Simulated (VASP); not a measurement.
# Moments of YbMn2Sb2 at several levels of theory

How much do the magnetic moments of YbMn2Sb2 depend on the functional? The starting structure is a measured crystal structure from the Crystallography Open Database. The reference starts from ferromagnetic moments.

Method: Kohn-Sham DFT with plane waves and PAW; PBEsol, LDA, PBE and r2SCAN, in VASP 6.6.1.

## 1. Starting point

Symmetry: P-3m1, No. 164, trigonal system. Conventional cell: a = 4.522 Å, b = 4.522 Å, c = 7.439 Å, α = 90.00°, β = 90.00°, γ = 120.00°. Yb has 6 Sb at 3.25 Å nearest. Nearest to Sb lie 4 Mn at 2.68 to 2.76 Å and 3 Yb at 3.25 Å. Mn has 4 Sb at 2.68 to 2.76 Å nearest. Farther neighbours are not listed.

Coordinates:

```xyz
5
Lattice="4.5220 0.0000 0.0000 -2.2610 3.9162 0.0000 0.0000 0.0000 7.4390" Properties=species:S:1:pos:R:3 pbc="T T T"
Yb    0.0000    0.0000    0.0000
Sb    2.2610    1.3054    5.5049
Sb    0.0000    2.6108    1.9341
Mn    2.2610    1.3054    2.8268
Mn    0.0000    2.6108    4.6122
```

## 2. Run with PBEsol

PBEsol restores the gradient expansion of exchange and is tuned for the cells of solids.

The input, INCAR:

```
SYSTEM = YbMn2Sb2
PREC = Accurate
ENCUT = 420
EDIFF = 1E-06
NELM = 150
ISMEAR = 1
SIGMA = 0.1
LREAL = .FALSE.
ALGO = Normal
GGA = PS
NBANDS = 39
ISPIN = 2
MAGMOM = 1 0 0 4 4
LMAXMIX = 6
LORBIT = 11
LWAVE = .FALSE.
LCHARG = .FALSE.
KPAR = 4
```

The input, POSCAR:

```
YbMn2Sb2
1.0
    4.5220000000      0.0000000000      0.0000000000
   -2.2610000000      3.9161668759      0.0000000000
    0.0000000000      0.0000000000      7.4390000000
Yb Sb Mn
1 2 2
Direct
    0.0000000000      0.0000000000      0.0000000000
    0.6666666667      0.3333333333      0.7400000000
    0.3333333333      0.6666666667      0.2600000000
    0.6666666667      0.3333333333      0.3800000000
    0.3333333333      0.6666666667      0.6200000000
```

The input, KPOINTS:

```
Automatic mesh
0
Gamma
8 8 4
0 0 0
```

Potentials, in the order of the species: Yb, Sb and Mn_pv (PBE family, release 64).

Command:

```bash
mpirun -np 4 vasp_std
```

Output:

```text
[banner, memory and clock lines left out]
running    4 mpi-ranks, on    1 nodes
 distrk:  each k-point on    1 cores,    4 groups
 distr:  one band on    1 cores,    1 groups

 POSCAR found type information on POSCAR YbSbMn
 POSCAR found :  3 types and       5 ions
|                                                                             |
|               ----> ADVICE to this user running VASP <----                  |
|                                                                             |
|     You enforced a specific xc type in the INCAR file but a different       |
|     [... a line on the potential file left out ...]
|     I HOPE YOU KNOW WHAT YOU ARE DOING!                                     |
|                                                                             |

 LDA part: xc-table for (Slater+PW92), standard interpolation
 POSCAR, INCAR and KPOINTS ok, starting setup
 FFT: planning ... GRIDC
 FFT: planning ... GRID_SOFT
 FFT: planning ... GRID
 WAVECAR not read
 entering main loop
       N       E                     dE             d eps       ncg     rms          rms(c)
DAV:   1     0.469076191982E+03    0.46908E+03   -0.24116E+04  8726   0.643E+03
DAV:   2     0.291600348279E+02   -0.43992E+03   -0.42062E+03  8014   0.104E+03
DAV:   3    -0.280244353512E+02   -0.57184E+02   -0.56023E+02  7510   0.180E+02
DAV:   4    -0.336955677303E+02   -0.56711E+01   -0.56178E+01  8930   0.477E+01
DAV:   5    -0.353782779176E+02   -0.16827E+01   -0.16772E+01 10197   0.182E+01    0.261E+01
DAV:   6    -0.795132793100E+02   -0.44135E+02   -0.11178E+02  9034   0.181E+02    0.128E+02
DAV:   7    -0.354905679803E+02    0.44023E+02   -0.20464E+02  7153   0.125E+02    0.694E+01
DAV:   8    -0.339966262647E+02    0.14939E+01   -0.50732E+00  9319   0.538E+01    0.169E+01
DAV:   9    -0.336485397151E+02    0.34809E+00   -0.13887E+01  7558   0.111E+02    0.297E+01
DAV:  10    -0.327672567627E+02    0.88128E+00   -0.30679E+00  9705   0.230E+01    0.166E+01
[... 128 further cycles ...]
DAV: 139    -0.326264291462E+02    0.32188E-04   -0.50330E-06  5950   0.127E-01    0.506E-01
DAV: 140    -0.326263889816E+02    0.40165E-04   -0.22669E-05  7670   0.237E-01    0.562E-01
DAV: 141    -0.326264231481E+02   -0.34166E-04   -0.48611E-05  8866   0.297E-01    0.718E-01
DAV: 142    -0.326264140460E+02    0.91021E-05   -0.58576E-06  6779   0.295E-02    0.707E-01
DAV: 143    -0.326263805516E+02    0.33494E-04   -0.57595E-06  6902   0.711E-02    0.641E-01
DAV: 144    -0.326263049844E+02    0.75567E-04   -0.56811E-05  9502   0.228E-01    0.440E-01
DAV: 145    -0.326262565136E+02    0.48471E-04   -0.10167E-04  9657   0.372E-01    0.181E-01
DAV: 146    -0.326262520804E+02    0.44332E-05   -0.56831E-05 10232   0.136E-01    0.182E-01
DAV: 147    -0.326262558720E+02   -0.37917E-05   -0.14247E-05  8719   0.603E-02    0.190E-01
DAV: 148    -0.326262560082E+02   -0.13615E-06   -0.11986E-06  4264   0.390E-02
   1 F= -.32626256E+02 E0= -.32626153E+02  d E =-.309789E-03  mag=     8.5014
```

Run time: 24 min. Hardware: 4 MPI ranks of AMD EPYC 7R43, shared host; peak memory 1.8 GiB; 1.6 h of CPU time.

Lines that name or quote the potential files are left out of all logs, and their timing lines are given in words.

From OUTCAR (step 2):

```text
ion  position               nearest neighbor table
   1  0.000  0.000  0.000-   2 3.25   3 3.25   3 3.25   2 3.25   2 3.25   3 3.25
   2  0.667  0.333  0.740-   4 2.68   5 2.76   5 2.76   5 2.76   1 3.25   1 3.25   1 3.25
   3  0.333  0.667  0.260-   5 2.68   4 2.76   4 2.76   4 2.76   1 3.25   1 3.25   1 3.25
   4  0.667  0.333  0.380-   2 2.68   3 2.76   3 2.76   3 2.76   5 3.16   5 3.16   5 3.16
   5  0.333  0.667  0.620-   3 2.68   2 2.76   2 2.76   2 2.76   4 3.16   4 3.16   4 3.16

  LATTYP: Found a hexagonal cell.
 ALAT       =     4.5220000000
 C/A-ratio  =     1.6450685537

 Subroutine GETGRP returns: Found 12 space group operations
 (whereof 12 operations were pure point group operations)

The static configuration has the point symmetry D_3d.

 Found     35 irreducible k-points:

   k-points           NKPTS =     35   k-points in BZ     NKDIM =     35   number of bands    NBANDS=     39

   dimension x,y,z NGX =    30 NGY =   30 NGZ =   50
   dimension x,y,z NGXF=    60 NGYF=   60 NGZF=  100

   ENCUT  =  420.0 eV  30.87 Ry    5.56 a.u.   7.56  7.56 12.43*2*pi/ulx,y,z

   NELECT =      60.0000    total number of electrons

 k-points in reciprocal lattice and weights: Automatic mesh
   0.00000000  0.00000000  0.00000000       0.004
   0.12500000  0.00000000  0.00000000       0.023
   0.25000000  0.00000000  0.00000000       0.023
   0.37500000  0.00000000  0.00000000       0.023
   0.50000000  0.00000000  0.00000000       0.012
   0.12500000  0.12500000  0.00000000       0.023
   0.25000000  0.12500000  0.00000000       0.047
   0.37500000  0.12500000  0.00000000       0.047
   0.25000000  0.25000000  0.00000000       0.023
[...]
0.25000000  0.25000000  0.50000000       0.023
   0.37500000  0.25000000  0.50000000       0.023

 average (electrostatic) potential at core
       1 -31.8797       2 -86.9066       3 -86.9066       4 -69.7121       5 -69.7121

 E-fermi :   4.9872

 spin component 1
 k-point     1 :       0.0000    0.0000    0.0000
  band No.  band energies     occupation
    ...
     28       4.6312      1.00000
     29       4.6504      1.00001
     30       4.6568      1.00002
     31       4.6568      1.00002
     32       4.6854      1.00008
     33       6.1746     -0.00000
     34       6.3172     -0.00000
     35       6.3172     -0.00000
     36       6.6516     -0.00000
     37       6.9994      0.00000
    ...

 k-point     2 :       0.1250    0.0000    0.0000
  band No.  band energies     occupation
    ...
     28       4.5905      1.00000
     29       4.6520      1.00001
     30       4.6611      1.00002
     31       4.6621      1.00002
     32       4.7107      1.00033
     33       5.1365     -0.02798
     34       5.8456     -0.00000
     35       5.9321     -0.00000
     36       6.9392     -0.00000
     37       7.0902      0.00000
    ...

 k-point     3 :       0.2500    0.0000    0.0000
  band No.  band energies     occupation
    ...
     29       4.6524      1.00001
     30       4.6558      1.00001
     31       4.6602      1.00002
     32       4.6889      1.00010
     33       4.7126      1.00036
     34       5.1110     -0.03543
     35       5.2766     -0.00017
     36       6.7457     -0.00000
     37       7.4296      0.00000
     38       8.2975      0.00000
    ...

 k-point     4 :       0.3750    0.0000    0.0000
  band No.  band energies     occupation
    ...
     31       4.6558      1.00001
     32       4.6629      1.00002
     33       4.7107      1.00033
     34       4.7190      1.00049
     35       4.9332      0.89135
     36       6.3802     -0.00000
     37       7.8688      0.00000
     38       8.2766      0.00000
     39       8.7803      0.00000

 k-point     5 :       0.5000    0.0000    0.0000
  band No.  band energies     occupation
    ...
     31       4.6551      1.00001
     32       4.6635      1.00002
     33       4.6881      1.00010
     34       4.7163      1.00043
     35       4.8061      1.01400
     36       6.2057     -0.00000
     37       8.0172      0.00000
     38       8.0473      0.00000
     39       9.2387      0.00000

 k-point     6 :       0.1250    0.1250    0.0000
  band No.  band energies     occupation
    ...
     29       4.6544      1.00001
     30       4.6549      1.00001
     31       4.6631      1.00002
     32       4.6998      1.00019
     33       4.7400      1.00131
     34       5.0523      0.05847
     35       5.6743     -0.00000
     36       7.0327      0.00000
     37       7.6390      0.00000
     38       7.8215      0.00000
    ...

  Total       -4.0003279     -4.0003279     -2.3889540     -0.0000000      0.0000000      0.0000000
  in kB      -48.6519063    -48.6519063    -29.0544104     -0.0000000      0.0000000      0.0000000
  external PRESSURE =     -42.1194077 kB  Pullay stress =       0.0000000 kB

  energy-cutoff  :      420.00
  volume of cell :      131.74
      direct lattice vectors                 reciprocal lattice vectors
     4.522000000  0.000000000  0.000000000     0.221141088  0.127675867  0.000000000
    -2.261000000  3.916166876  0.000000000     0.000000000  0.255351733  0.000000000
     0.000000000  0.000000000  7.439000000     0.000000000  0.000000000  0.134426670

 POSITION                                       TOTAL-FORCE (eV/Angst)
 -----------------------------------------------------------------------------------
      0.00000      0.00000      0.00000        -0.000000      0.000000      0.000000
      2.26100      1.30539      5.50486        -0.000000      0.000000      0.422582
     -0.00000      2.61078      1.93414        -0.000000     -0.000000     -0.422582
      2.26100      1.30539      2.82682         0.000000     -0.000000     -0.253931
     -0.00000      2.61078      4.61218        -0.000000      0.000000      0.253931
 -----------------------------------------------------------------------------------
    total drift:                                0.000000      0.000000      0.000000

  FREE ENERGIE OF THE ION-ELECTRON SYSTEM (eV)
  ---------------------------------------------------
  free  energy   TOTEN  =       -32.6262560082 eV

  energy  without entropy=      -32.6259462189  energy(sigma->0) =      -32.62615275

 total charge
# of ion       s       p       d       f       tot
--------------------------------------------------
    1        2.118   5.988   0.311  13.617  22.034
    2        1.110   1.393   0.029   0.000   2.531
    3        1.110   1.393   0.029   0.000   2.531
    4        0.269   6.195   4.966   0.000  11.429
    5        0.269   6.195   4.966   0.000  11.429
--------------------------------------------------
tot          4.875  21.162  10.300  13.617  49.954

 magnetization (x)
# of ion       s       p       d       f       tot
--------------------------------------------------
    1        0.008   0.003   0.043  -0.008   0.046
    2        0.002  -0.045   0.009   0.000  -0.033
    3        0.002  -0.045   0.009   0.000  -0.033
    4        0.040   0.041   3.792   0.000   3.873
    5        0.040   0.041   3.792   0.000   3.873
--------------------------------------------------
tot          0.092  -0.003   7.646  -0.008   7.726

[... 6 further parts left out ...]
```

The log as kept lacks single lines of electronic cycles.

Experiment finds antiferromagnetic order in this phase (below 116 K, arxiv:2004.11438), so this ferromagnetic run describes another state. The run shows no gap at this level; if that holds and bands cross the Fermi level widely, this k-mesh is coarse for it. The PAW data sets were made with PBE, which is usual practice but a small mismatch for other functionals. At this level the cell is under a tension of 4.2 GPa, so at these settings it is away from equilibrium.

PBEsol: the moments inside the Mn spheres have a mean size of 3.87 μB, and the cell carries 8.50 μB, with no gap.

## 3. Run with LDA

LDA, the lowest rung, knows the local density alone.

INCAR, as its differences from that of step 2:

```diff
@@ -9,3 +9,3 @@
 ALGO = Normal
-GGA = PS
+GGA = CA
 NBANDS = 39
```

POSCAR is that of step 2.

KPOINTS is that of step 2.

Command:

```bash
mpirun -np 4 vasp_std
```

Output:

```text
[banner, memory and clock lines left out]
running    4 mpi-ranks, on    1 nodes
[...]
[... a notice as in an earlier step ...]

 LDA part: xc-table for (Slater(with rela. corr.)+CA(PZ))
 , standard interpolation
 POSCAR, INCAR and KPOINTS ok, starting setup
[...]
entering main loop
       N       E                     dE             d eps       ncg     rms          rms(c)
DAV:   1     0.467068390638E+03    0.46707E+03   -0.24098E+04  8726   0.641E+03
DAV:   2     0.290960508209E+02   -0.43797E+03   -0.41899E+03  7935   0.103E+03
DAV:   3    -0.285025020826E+02   -0.57599E+02   -0.56202E+02  7562   0.180E+02
DAV:   4    -0.343038346825E+02   -0.58013E+01   -0.57478E+01  8979   0.477E+01
[...]
DAV:   8    -0.338744952544E+02    0.29967E+01   -0.70804E+00  8070   0.799E+01    0.132E+01
DAV:   9    -0.377769860434E+02   -0.39025E+01   -0.28576E+01  8174   0.800E+01    0.614E+01
DAV:  10    -0.343266936323E+02    0.34503E+01   -0.94446E+00  9857   0.353E+01    0.284E+01
[... 120 further cycles ...]
DAV: 131    -0.332119865864E+02    0.13249E-03   -0.46761E-05  7326   0.229E-01    0.139E-01
DAV: 132    -0.332119778217E+02    0.87647E-05   -0.10371E-05  7276   0.257E-02    0.130E-01
DAV: 133    -0.332119236509E+02    0.54171E-04   -0.18567E-05  6695   0.142E-01    0.908E-02
DAV: 134    -0.332118916869E+02    0.31964E-04   -0.23648E-05  7756   0.142E-01    0.576E-02
[...]
DAV: 138    -0.332118853217E+02    0.13827E-05   -0.44418E-07  3297   0.160E-02    0.240E-02
DAV: 139    -0.332118830051E+02    0.23166E-05   -0.11766E-06  3591   0.338E-02    0.163E-02
DAV: 140    -0.332118829990E+02    0.60500E-08   -0.77878E-07  4028   0.894E-03
   1 F= -.33211883E+02 E0= -.33209231E+02  d E =-.795637E-02  mag=     7.6161
```

Run time: 22 min. Hardware: 4 MPI ranks; peak memory 1.3 GiB; 86 min of CPU time.

OUTCAR, selected parts (step 3):

```text
  Total       -7.5812832     -7.5812832     -6.4357103     -0.0000000     -0.0000000      0.0000000
  in kB      -92.2034125    -92.2034125    -78.2709780     -0.0000000     -0.0000000      0.0000000
  external PRESSURE =     -87.5592676 kB  Pullay stress =       0.0000000 kB

 POSITION                                       TOTAL-FORCE (eV/Angst)
 -----------------------------------------------------------------------------------
      0.00000      0.00000      0.00000        -0.000000     -0.000000      0.000000
      2.26100      1.30539      5.50486        -0.000000      0.000000     -0.060975
     -0.00000      2.61078      1.93414        -0.000000     -0.000000      0.060975
      2.26100      1.30539      2.82682         0.000000     -0.000000     -0.017540
     -0.00000      2.61078      4.61218         0.000000      0.000000      0.017540
 -----------------------------------------------------------------------------------
    total drift:                                0.000000      0.000000      0.000000

  FREE ENERGIE OF THE ION-ELECTRON SYSTEM (eV)
  ---------------------------------------------------
  free  energy   TOTEN  =       -33.2118829990 eV

  energy  without entropy=      -33.2039266311  energy(sigma->0) =      -33.20923088

 magnetization (x)
# of ion       s       p       d       f       tot
--------------------------------------------------
    1        0.006  -0.001   0.023  -0.020   0.008
    2        0.002  -0.058   0.008   0.000  -0.048
    3        0.002  -0.058   0.008   0.000  -0.048
    4        0.032   0.029   3.488   0.000   3.548
    5        0.032   0.029   3.488   0.000   3.548
--------------------------------------------------
tot          0.073  -0.060   7.015  -0.020   7.008

[... 2 parts as in an earlier step ...]

[... 1 further part left out ...]
[key lines of the parts left out:]
E-fermi :   4.6980
```

The log as kept lacks single lines of electronic cycles.

LDA: the moments inside the Mn spheres have a mean size of 3.55 μB, and the cell carries 7.62 μB, with no gap.

## 4. Run with PBE

PBE, the usual starting point, adds the gradient of the density.

INCAR, as its differences from that of step 3:

```diff
@@ -9,3 +9,3 @@
 ALGO = Normal
-GGA = CA
+GGA = PE
 NBANDS = 39
```

POSCAR is that of step 3.

KPOINTS is that of step 3.

Command:

```bash
mpirun -np 4 vasp_std
```

Output:

```text
[banner, memory and clock lines left out]
running    4 mpi-ranks, on    1 nodes
[...]
LDA part: xc-table for (Slater+PW92), standard interpolation
 POSCAR, INCAR and KPOINTS ok, starting setup
[...]
entering main loop
       N       E                     dE             d eps       ncg     rms          rms(c)
DAV:   1     0.471751363150E+03    0.47175E+03   -0.24166E+04  8718   0.645E+03
DAV:   2     0.326615974871E+02   -0.43909E+03   -0.41940E+03  7964   0.104E+03
DAV:   3    -0.253984631760E+02   -0.58060E+02   -0.56667E+02  7471   0.181E+02
DAV:   4    -0.311478341244E+02   -0.57494E+01   -0.56969E+01  8844   0.490E+01
[...]
DAV:  91    -0.305544638295E+02   -0.38587E-04   -0.24785E-05  8237   0.138E-01    0.461E-01
DAV:  92    -0.305544450891E+02    0.18740E-04   -0.62246E-06  6742   0.970E-02    0.454E-01
DAV:  93    -0.305544455344E+02   -0.44530E-06   -0.58990E-07  3714   0.309E-02
   1 F= -.30554446E+02 E0= -.30554488E+02  d E =0.126249E-03  mag=     8.5272
```

Elapsed: 18 min, on 4 MPI ranks; peak memory 1.8 GiB; 74 min of CPU time.

Parts of OUTCAR (step 4):

```text
  Total       -1.9576787     -1.9576787     -0.1526647     -0.0000000      0.0000000      0.0000000
  in kB      -23.8092487    -23.8092487     -1.8567048     -0.0000000      0.0000000      0.0000000
  external PRESSURE =     -16.4917341 kB  Pullay stress =       0.0000000 kB

 POSITION                                       TOTAL-FORCE (eV/Angst)
 -----------------------------------------------------------------------------------
      0.00000      0.00000      0.00000         0.000000      0.000000      0.000000
      2.26100      1.30539      5.50486         0.000000      0.000000      0.555302
     -0.00000      2.61078      1.93414        -0.000000     -0.000000     -0.555302
      2.26100      1.30539      2.82682         0.000000      0.000000     -0.308945
     -0.00000      2.61078      4.61218        -0.000000     -0.000000      0.308945
 -----------------------------------------------------------------------------------
    total drift:                                0.000000      0.000000      0.000000

  FREE ENERGIE OF THE ION-ELECTRON SYSTEM (eV)
  ---------------------------------------------------
  free  energy   TOTEN  =       -30.5544455344 eV

  energy  without entropy=      -30.5545717835  energy(sigma->0) =      -30.55448762

 magnetization (x)
# of ion       s       p       d       f       tot
--------------------------------------------------
    1        0.008   0.004   0.046  -0.013   0.045
    2        0.002  -0.047   0.009   0.000  -0.035
    3        0.002  -0.047   0.009   0.000  -0.035
    4        0.042   0.042   3.805   0.000   3.889
    5        0.042   0.042   3.805   0.000   3.889
--------------------------------------------------
tot          0.096  -0.005   7.675  -0.013   7.753

[... 2 parts as in an earlier step ...]

[... 1 further part left out ...]
[key lines of the parts left out:]
E-fermi :   5.1442
```

PBE: the moments inside the Mn spheres have a mean size of 3.89 μB, and the cell carries 8.53 μB, with no gap.

(Continued in part 2 of 2.)

[Lines on the potential files, build, host, timing and source positions are cut from VASP's logs without a mark.]

[Logs are printed without paths, hosts, clocks, repeated set-up lines and the standing remarks that a program may print on its own settings, such as how far it seeks lower states.]

[Hosts, paths, dates, database ids (printed as entryN), source tags and the programs' standing remarks are cut or masked in the printed files.]
